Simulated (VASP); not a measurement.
# GW-BSE spectrum of SnS2 (Berndtite-2T), part 3 of 4

What does the electron-hole attraction do to the spectrum of SnS2 (Berndtite-2T)? The cell is of the CdI2 type, one of the forms listed for this formula. The start is a cell from a database of measured crystal structures.

VASP 6.6.1, plane waves and PAW; the level of theory is named at each step.

So far. Step 3 (Ground state): The cell has a gap of 1.24 eV on mesh and path. Spin-orbit coupling is left out, which can shift or reorder these edges. Step 4 (Empty bands): WAVECAR now holds 160 bands for 26 electrons. Its independent-particle dielectric tensor has xx, yy, zz = 10.3, 10.3, 9.3 on this mesh, which isn't tested for convergence in mesh or bands and lacks local fields.

The database entry behind the starting cell differs from later determinations by our own check (c about 0.5 % short), so it need not match the best structure at ambient conditions.

## Step 5: G0W0

This step: G0W0 on LDA; plane waves and PAW (Sn_d_GW, S_GW) (VASP 6.6.1).

One pass of GW corrects the levels to first order, with G and W from the starting orbitals. LWAVE keeps the quasiparticle levels in WAVECAR, and the W files hold the screened interaction for the next step.

File INCAR:

```
SYSTEM = SnS2
PREC = Accurate
ENCUT = 300
ISMEAR = 0
SIGMA = 0.01
LREAL = .FALSE.
GGA = CA
NBANDS = 160
ALGO = EVGW0
NELMGW = 1
ENCUTGW = 100
NOMEGA = 48
PRECFOCK = Fast
NBANDSGW = 24
LWAVE = .TRUE.
LCHARG = .FALSE.
```

File POSCAR:

```
SnS2
1.0
    3.6390000000      0.0000000000      0.0000000000
   -1.8195000000      3.1514664444      0.0000000000
    0.0000000000      0.0000000000      5.8680000000
Sn S
1 2
Direct
    0.0000000000      0.0000000000      0.0000000000
    0.6666666667      0.3333333333      0.7495504682
    0.3333333333      0.6666666667      0.2504495318
```

File KPOINTS:

```
Automatic mesh
0
Gamma
6 6 4
0 0 0
```

Potentials, in the order of the species: Sn_d_GW and S_GW (LDA family, release 64).

Started as:

```console
mpirun -np 8 vasp_std
```

The program printed:

```text
[banner, memory and clock lines left out]
running    8 mpi-ranks, on    1 nodes
 distrk:  each k-point on    8 cores,    1 groups
 distr:  one band on    1 cores,    8 groups

 POSCAR found type information on POSCAR SnS
 POSCAR found :  2 types and       3 ions
 [... a notice as in an earlier step ...]

|                                                                             |
|           W    W    AA    RRRRR   N    N  II  N    N   GGGG   !!!           |
|           W    W   A  A   R    R  NN   N  II  NN   N  G    G  !!!           |
|           W    W  A    A  R    R  N N  N  II  N N  N  G       !!!           |
|           W WW W  AAAAAA  RRRRR   N  N N  II  N  N N  G  GGG   !            |
|           WW  WW  A    A  R   R   N   NN  II  N   NN  G    G                |
|           W    W  A    A  R    R  N    N  II  N    N   GGGG   !!!           |
|                                                                             |
|     The default for ENCUTGWSOFT is different in this version of VASP.       |
|     please manually set ENCUTGWSOFT =100 in the INCAR file.                 |
|                                                                             |

 LDA part: xc-table for (Slater(with rela. corr.)+CA(PZ))
 , standard interpolation
 found WAVECAR, reading the header
 POSCAR, INCAR and KPOINTS ok, starting setup
 FFT: planning ... GRIDC
 FFT: planning ... GRID_SOFT
 FFT: planning ... GRID
 reading WAVECAR
 the WAVECAR file was read successfully
 initial charge from wavefunction
 available memory per node:     34.19 GB, setting MAXMEM to     35011

 The Fermi energy was updated, please check that it is located mid-gap
 values below the HOMO (VB) or above the LUMO (CB) will cause erroneous energies
 E-fermi :   4.3596

 calculate exact exchange contribution
 the WAVEDER file was read successfully
energies w=
    0.000    0.000    0.555    0.000    1.108    0.000    1.657    0.000
    2.199    0.000    2.734    0.000    3.260    0.000    3.776    0.000
    4.282    0.000    4.780    0.000    5.268    0.000    5.748    0.000
    6.222    0.000    6.690    0.000    7.154    0.000    7.615    0.000
    8.075    0.000    8.537    0.000    9.002    0.000    9.472    0.000
    9.950    0.000   10.439    0.000   10.940    0.000   11.459    0.000
   11.997    0.000   12.560    0.000   13.152    0.000   13.780    0.000
   14.448    0.000   15.167    0.000   15.946    0.000   16.797    0.000
   17.735    0.000   18.778    0.000   19.951    0.000   21.286    0.000
   22.825    0.000   24.624    0.000   26.761    0.000   29.348    0.000
   32.550    0.000   36.619    0.000   41.966    0.000   49.299    0.000
   59.962    0.000   76.844    0.000  107.511    0.000  180.082    0.000
 responsefunction array rank=     168
 LDA part: xc-table for (Slater(with rela. corr.)+CA(PZ))
 , standard interpolation

 min. memory requirement per mpi rank    229.2 MB, per node   1833.9 MB

 allocating   6 responsefunctions rank=   168
 shmem allocating  48 responsefunctions rank=   168
 response function shared by NCSHMEM nodes    1
 Doing            6  frequencies on each core in blocks of           48
NQ=   1    0.0000    0.0000    0.0000,
|.........|.........|.........|.........|.........|.........|.........|.........
 performed        734000 updates of chi_q(r,r)
 total number of BLAS operations        127.01 Gflops
NQ=   2    0.1667    0.0000    0.0000,
|.........|.........|.........|.........|.........|.........|.........|.........
 performed       2159000 updates of chi_q(r,r)
 total number of BLAS operations        380.26 Gflops
NQ=   3    0.3333    0.0000    0.0000,
|.........|.........|.........|.........|.........|.........|.........|.........
 performed       3584000 updates of chi_q(r,r)
 total number of BLAS operations        647.28 Gflops
NQ=   4    0.5000    0.0000    0.0000,
|.........|.........|.........|.........|.........|.........|.........|.........
 performed       4602000 updates of chi_q(r,r)
 total number of BLAS operations        855.95 Gflops
NQ=   5    0.1667    0.1667    0.0000,
|.........|.........|.........|.........|.........|.........|.........|.........
 performed       6027000 updates of chi_q(r,r)
 total number of BLAS operations       1116.04 Gflops
NQ=   6    0.3333    0.1667    0.0000,
|.........|.........|.........|.........|.........|.........|.........|.........
 performed       7683000 updates of chi_q(r,r)
 total number of BLAS operations       1430.28 Gflops
NQ=   7    0.3333    0.3333    0.0000,
|.........|.........|.........|.........|.........|.........|.........|.........
 performed       8571000 updates of chi_q(r,r)
 total number of BLAS operations       1583.84 Gflops
NQ=   8    0.0000    0.0000    0.2500,
|.........|.........|.........|.........|.........|.........|.........|.........
 performed       9459000 updates of chi_q(r,r)
 total number of BLAS operations       1727.13 Gflops
NQ=   9    0.1667    0.0000    0.2500,
|.........|.........|.........|.........|.........|.........|.........|.........
 performed      10884000 updates of chi_q(r,r)
 total number of BLAS operations       1990.68 Gflops
NQ=  10    0.0000    0.1667    0.2500,
|.........|.........|.........|.........|.........|.........|.........|.........
 performed      12294000 updates of chi_q(r,r)
 total number of BLAS operations       2251.39 Gflops
NQ=  11    0.3333    0.0000    0.2500,
|.........|.........|.........|.........|.........|.........|.........|.........
 performed      13719000 updates of chi_q(r,r)
 total number of BLAS operations       2511.49 Gflops
NQ=  12    0.0000    0.3333    0.2500,
|.........|.........|.........|.........|.........|.........|.........|.........
 performed      15129000 updates of chi_q(r,r)
 total number of BLAS operations       2768.78 Gflops
NQ=  13    0.5000    0.0000    0.2500,
|.........|.........|.........|.........|.........|.........|.........|.........
 performed      16554000 updates of chi_q(r,r)
 total number of BLAS operations       3032.33 Gflops
NQ=  14    0.1667    0.1667    0.2500,
|.........|.........|.........|.........|.........|.........|.........|.........
 performed      18210000 updates of chi_q(r,r)
 total number of BLAS operations       3346.57 Gflops
NQ=  15    0.3333    0.1667    0.2500,
|.........|.........|.........|.........|.........|.........|.........|.........
 performed      19866000 updates of chi_q(r,r)
 total number of BLAS operations       3660.82 Gflops
NQ=  16   -0.1667    0.5000    0.2500,
|.........|.........|.........|.........|.........|.........|.........|.........
 performed      21522000 updates of chi_q(r,r)
 total number of BLAS operations       3975.06 Gflops
NQ=  17    0.3333    0.3333    0.2500,
|.........|.........|.........|.........|.........|.........|.........|.........
 performed      22502000 updates of chi_q(r,r)
 total number of BLAS operations       4180.91 Gflops
NQ=  18    0.0000    0.0000    0.5000,
|.........|.........|.........|.........|.........|.........|.........|.........
 performed      23236000 updates of chi_q(r,r)
 total number of BLAS operations       4299.42 Gflops
NQ=  19    0.1667    0.0000    0.5000,
|.........|.........|.........|.........|.........|.........|.........|.........
 performed      24661000 updates of chi_q(r,r)
 total number of BLAS operations       4549.28 Gflops
NQ=  20    0.3333    0.0000    0.5000,
|.........|.........|.........|.........|.........|.........|.........|.........
 performed      26086000 updates of chi_q(r,r)
 total number of BLAS operations       4812.83 Gflops
NQ=  21    0.5000    0.0000    0.5000,
|.........|.........|.........|.........|.........|.........|.........|.........
 performed      27104000 updates of chi_q(r,r)
 total number of BLAS operations       5011.19 Gflops
NQ=  22    0.1667    0.1667    0.5000,
|.........|.........|.........|.........|.........|.........|.........|.........
 performed      28529000 updates of chi_q(r,r)
 total number of BLAS operations       5261.05 Gflops
NQ=  23    0.3333    0.1667    0.5000,
|.........|.........|.........|.........|.........|.........|.........|.........
 performed      30185000 updates of chi_q(r,r)
 total number of BLAS operations       5583.51 Gflops
NQ=  24    0.3333    0.3333    0.5000,
|.........|.........|.........|.........|.........|.........|.........|.........
 performed      31073000 updates of chi_q(r,r)
 total number of BLAS operations       5770.01 Gflops
 resolving degeneracies of screened two electron integrals

 calculate QP shifts <psi_nk| G(iteration)W_0 |psi_nk>: iteration 1
 writing wavefunctions
 entering main loop
```

Run time: 3.1 min. Hardware: 8 MPI ranks of Intel Xeon 6975P-C (Granite Rapids), shared host; peak memory 2.1 GiB.

Parts of OUTCAR (step 5):

```text
   k-points           NKPTS =     24   k-points in BZ     NKDIM =    144   number of bands    NBANDS=    160

   NELECT =      26.0000    total number of electrons

 E-fermi :   4.3596

 QP shifts <psi_nk| G(iteration)W_0 |psi_nk>: iteration 1
 for sc-GW calculations column KS-energies equals QP-energies in previous step
 and V_xc(KS)=  KS-energies - (<T + V_ion + V_H > + <T+V_H+V_ion>^1  + <V_x>^1)
 k-point   1 :       0.0000    0.0000    0.0000
  band No.  KS-energies  QP-energies   sigma(KS)   V_xc(KS)     V^pw_x(r,r')   Z            occupation Imag(sigma)
    ...
     10       3.0399       2.7594     -13.8289     -13.4479     -15.8245       0.7364       2.0000       0.1138
     11       3.3411       3.0822     -13.8517     -13.4973     -15.7184       0.7305       2.0000       0.1059
     12       3.3411       3.0822     -13.8517     -13.4973     -15.7184       0.7305       2.0000       0.1059
     13       3.7123       3.3936     -14.0074     -13.5722     -16.0737       0.7321       2.0000       0.1070
     14       5.4549       6.1010     -11.7409     -12.5725      -8.4690       0.7770       0.0000      -0.0343
     15       7.1560       7.7621     -10.0922     -10.8618      -6.1332       0.7875       0.0000      -0.0735
     16       8.9831       9.7493     -10.8766     -11.8719      -6.3960       0.7698       0.0000      -0.1282
     17       8.9831       9.7493     -10.8766     -11.8719      -6.3960       0.7698       0.0000      -0.1282
    ...

 k-point   2 :       0.1667    0.0000    0.0000
  band No.  KS-energies  QP-energies   sigma(KS)   V_xc(KS)     V^pw_x(r,r')   Z            occupation Imag(sigma)
    ...
     10       2.2597       1.9658     -13.3303     -12.9262     -15.4878       0.7271       2.0000       0.1437
     11       2.2597       1.9658     -13.3303     -12.9262     -15.4878       0.7271       2.0000       0.1437
     12       3.5802       3.3229     -13.9902     -13.6402     -15.8029       0.7352       2.0000       0.0988
     13       3.6674       3.3468     -13.9407     -13.5025     -15.9928       0.7318       2.0000       0.1064
     14       6.4793       7.1569     -12.3966     -13.2952      -8.8961       0.7540       0.0000      -0.0603
     15       7.9755       8.6250     -10.3242     -11.1554      -6.2081       0.7814       0.0000      -0.0873
     16       9.0358       9.7336     -10.8615     -11.7679      -6.5309       0.7699       0.0000      -0.1276
     17       9.4695      10.2612     -11.0671     -12.1012      -6.4605       0.7655       0.0000      -0.1511
    ...

[... 7 parts as in an earlier step ...]

[... 8 further parts left out ...]
```

This step gave:

| Item | Value |
| --- | --- |
| quasiparticle gap on the mesh | 2.183 eV |
| smallest direct quasiparticle gap on the mesh | 2.639 eV |
| gap of the starting orbitals on the mesh | 1.295 eV |

GW takes the gap from 1.295 to 2.183 eV. The mesh misses a band edge: at the starting level the path gave a gap 0.05 eV smaller. Spin-orbit coupling is left out. The value holds for 160 bands, ENCUTGW = 100 eV and this mesh, and isn't shown to be converged in them.

## Step 6: BSE, Tamm-Dancoff

This step: BSE on G0W0 on LDA; plane waves and PAW (Sn_d_GW, S_GW) (VASP 6.6.1).

The Bethe-Salpeter equation adds the screened attraction of electron and hole to the quasiparticle pairs; ANTIRES = 0 leaves out the coupling to antiresonant pairs.

File INCAR:

```
SYSTEM = SnS2
PREC = Accurate
ENCUT = 300
ISMEAR = 0
SIGMA = 0.01
LREAL = .FALSE.
GGA = CA
NBANDS = 160
ALGO = BSE
NBANDSO = 5
NBANDSV = 4
OMEGAMAX = 25
NEDOS = 1000
CSHIFT = 0.1
PRECFOCK = Fast
LWAVE = .FALSE.
LCHARG = .FALSE.
ENCUTGW = 100
ANTIRES = 0
```

POSCAR is that of step 5.

KPOINTS is that of step 5.

Started as:

```console
mpirun -np 8 vasp_std
```

The program printed:

```text
[banner, memory and clock lines left out]
running    8 mpi-ranks, on    1 nodes
 distrk:  each k-point on    8 cores,    1 groups
 distr:  one band on    1 cores,    8 groups

 POSCAR found type information on POSCAR SnS
 POSCAR found :  2 types and       3 ions
|                                                                             |
|           W    W    AA    RRRRR   N    N  II  N    N   GGGG   !!!           |
|           W    W   A  A   R    R  NN   N  II  NN   N  G    G  !!!           |
|           W    W  A    A  R    R  N N  N  II  N N  N  G       !!!           |
|           W WW W  AAAAAA  RRRRR   N  N N  II  N  N N  G  GGG   !            |
|           WW  WW  A    A  R   R   N   NN  II  N   NN  G    G                |
|           W    W  A    A  R    R  N    N  II  N    N   GGGG   !!!           |
|                                                                             |
|     For optimal performance we recommend to set                             |
|       NCORE = 2 up to number-of-cores-per-socket                            |
|     NCORE specifies how many cores store one orbital (NPAR=cpu/NCORE).      |
|     This setting can greatly improve the performance of VASP for DFT.       |
|     The default, NCORE=1 might be grossly inefficient on modern             |
|     multi-core architectures or massively parallel machines. Do your        |
|     Unfortunately you need to use the default for GW and RPA                |
|     calculations (for HF NCORE is supported but not extensively tested      |
|     yet).                                                                   |
|                                                                             |

|                                                                             |
|           W    W    AA    RRRRR   N    N  II  N    N   GGGG   !!!           |
|           W    W   A  A   R    R  NN   N  II  NN   N  G    G  !!!           |
|           W    W  A    A  R    R  N N  N  II  N N  N  G       !!!           |
|           W WW W  AAAAAA  RRRRR   N  N N  II  N  N N  G  GGG   !            |
|           WW  WW  A    A  R   R   N   NN  II  N   NN  G    G                |
|           W    W  A    A  R    R  N    N  II  N    N   GGGG   !!!           |
|                                                                             |
|     The default for ENCUTGWSOFT is different in this version of VASP.       |
|     please manually set ENCUTGWSOFT =100 in the INCAR file.                 |
|                                                                             |

 LDA part: xc-table for (Slater(with rela. corr.)+CA(PZ))
 , standard interpolation
 found WAVECAR, reading the header
 POSCAR, INCAR and KPOINTS ok, starting setup
 FFT: planning ... GRIDC
 FFT: planning ... GRID_SOFT
 FFT: planning ... GRID
 reading WAVECAR
 the WAVECAR file was read successfully
 initial charge from wavefunction
 available memory per node:     33.68 GB, setting MAXMEM to     34491

 The Fermi energy was updated, please check that it is located mid-gap
 values below the HOMO (VB) or above the LUMO (CB) will cause erroneous energies
 E-fermi :   4.4849

 the WAVEDER file was read successfully
 responsefunction array rank=     168

 min. memory requirement per mpi rank    146.6 MB, per node   1172.9 MB

 Doing            0  frequencies on each core in blocks of            0
 Found all WFULLXXXX.tmp files
 reading now WFULL0001.tmp
 reading now WFULL0002.tmp
 reading now WFULL0003.tmp
 reading now WFULL0004.tmp
 reading now WFULL0005.tmp
 reading now WFULL0006.tmp
 reading now WFULL0007.tmp
 reading now WFULL0008.tmp
 reading now WFULL0009.tmp
 reading now WFULL0010.tmp
 reading now WFULL0011.tmp
 reading now WFULL0012.tmp
 reading now WFULL0013.tmp
 reading now WFULL0014.tmp
 reading now WFULL0015.tmp
 reading now WFULL0016.tmp
 reading now WFULL0017.tmp
 reading now WFULL0018.tmp
 reading now WFULL0019.tmp
 reading now WFULL0020.tmp
 reading now WFULL0021.tmp
 reading now WFULL0022.tmp
 reading now WFULL0023.tmp
 reading now WFULL0024.tmp
 parallelization over k-points
 Using distributed matrix
 Using distributed eigensolver
 allocating two-electron 4 orbital integral table    5    4    5    4
 BSE setting up matrix
 available memory per node:     33.59 GB, setting MAXMEM to     34398
 Calculate matrix elements of the BSE Hamiltonian:
 Workload is divided into blocks of two-electron 4 orbital integrals computed in
  parallel.
 Each block/integral has dimensions  of (   5,   4,   5,   4) orbitals
 Total number of blocks/integrals:                10440
 Number of spins:                                     1
 Number of kpoints:                                 144
 Spin channel:                                        1
  Number of blocks of unoccupied bands:               1
  Number of blocks of occupied bands:                 1
 Number of rows/columns of blocks:                  144

                                                        Time (sec)
               Integrals                 Ranks       Real         CPU
  [         1 -       1152/     10440]     8         0.83        0.00
  [      1153 -       2304/     10440]     8         1.66        0.00
  [      2305 -       3456/     10440]     8         2.50        0.00
  [      3457 -       4608/     10440]     8         3.34        0.00
  [      4609 -       5760/     10440]     8         4.18        0.00
  [      5761 -       6912/     10440]     8         5.02        0.00
  [      6913 -       8064/     10440]     8         5.86        0.00
  [      8065 -       9216/     10440]     8         6.70        0.00
  [      9217 -      10368/     10440]     8         7.58        0.00
  [     10369 -      10440/     10440]     8         7.69        0.00

 BSE redistributing all elements
 BSE diagonalizing matrix PDSYEVX_ZHEEVX_DESC
 BSE calculating oscillator strength
```

Wall time 11 s (8 MPI ranks); peak memory 2.4 GiB.

OUTCAR, selected parts (step 6):

```text
   NELECT =      26.0000    total number of electrons

 E-fermi :   4.4849

[... 8 parts as in an earlier step ...]

[... 2 further parts left out ...]
```

This step gave:

```yaml
lowest_excitation: 2.313 eV
```

The imaginary dielectric function has structure finer than the step of the table below, so its rows give means over 1 eV, whole bins alone (the curve runs from 0 to 25 eV). Peaks (eV: height): xx 3.1: 10.6, 4.3: 39.4, 5.1: 20.8, 6.1: 11.1; zz 2.8: 8.86, 6.3: 8.80, 10.4: 7.91, 12.2: 39.4.

From 5 filled and 4 empty bands alone, without any pair above OMEGAMAX = 25 eV, so strength is missing wherever others contribute; lines are broadened by CSHIFT, which also makes the tail under the first line. Imaginary dielectric function against photon energy; means over each step:

```tsv
photon energy (eV)	xx	zz
1	0.101	0.0703
2	0.803	0.906
3	5.06	5.45
4	16.4	2.97
5	14.6	1.63
6	7.81	4.36
7	6.48	4.59
8	3.49	3.68
9	1.99	2.99
10	0.972	3.69
11	0.397	4.55
12	0.0925	14.3
13	0.0368	1.14
14	0.0248	0.194
15	0.0183	0.0868
16	0.0140	0.0504
17	0.0111	0.0333
18	0.00901	0.0237
19	0.00741	0.0177
20	0.00618	0.0137
21	0.00523	0.0109
22	0.00446	0.00891
23	0.00385	0.00737
24	0.00333	0.00620
```

Some of the lowest 40 states alone, with states under 2.5 meV apart joined, scaled to the strongest line shown. Exciton lines, with heights relative to the strongest:

```tsv
position (eV)	lines merged	oscillator strength
2.313	1	0.0
2.333	2	0.0
2.431	3	56
2.487	1	44
2.518	3	0.0
2.602	1	0.0
2.612	2	0.0
2.625	3	1.2
2.664	3	0.0
2.672	2	0.0
2.698	1	0.0
2.758	3	100
2.785	2	0.0
2.815	3	0.0
2.846	1	0.0
2.852	2	0.0
2.858	3	24
```

The lowest excitation lies at 2.313 eV, -325 meV against the direct gap of these orbitals, a distance that this coarse mesh makes far too large. It is dark; the first state with over 2 % of the strongest strength among the lowest 40 lies at 2.431 eV. Peak heights aren't converged with the mesh, least of all at the onset.

(Part 3 of 4 ends here.)

[Lines on the potential files, build, host, timing and source positions are cut from VASP's logs without a mark.]

[Logs are printed without paths, hosts, clocks, repeated set-up lines and the standing remarks that a program may print on its own settings, such as how far it seeks lower states.]

[Hosts, paths, dates, database ids (printed as entryN), source tags and the programs' standing remarks are cut or masked in the printed files.]

[Pressures printed for these runs are not shown converged in the cutoff: they can be off by several GPa and have the wrong sign.]

[In band tables of VASP the shares of atoms and orbitals are scaled to a sum of 1 inside the atoms' spheres.]
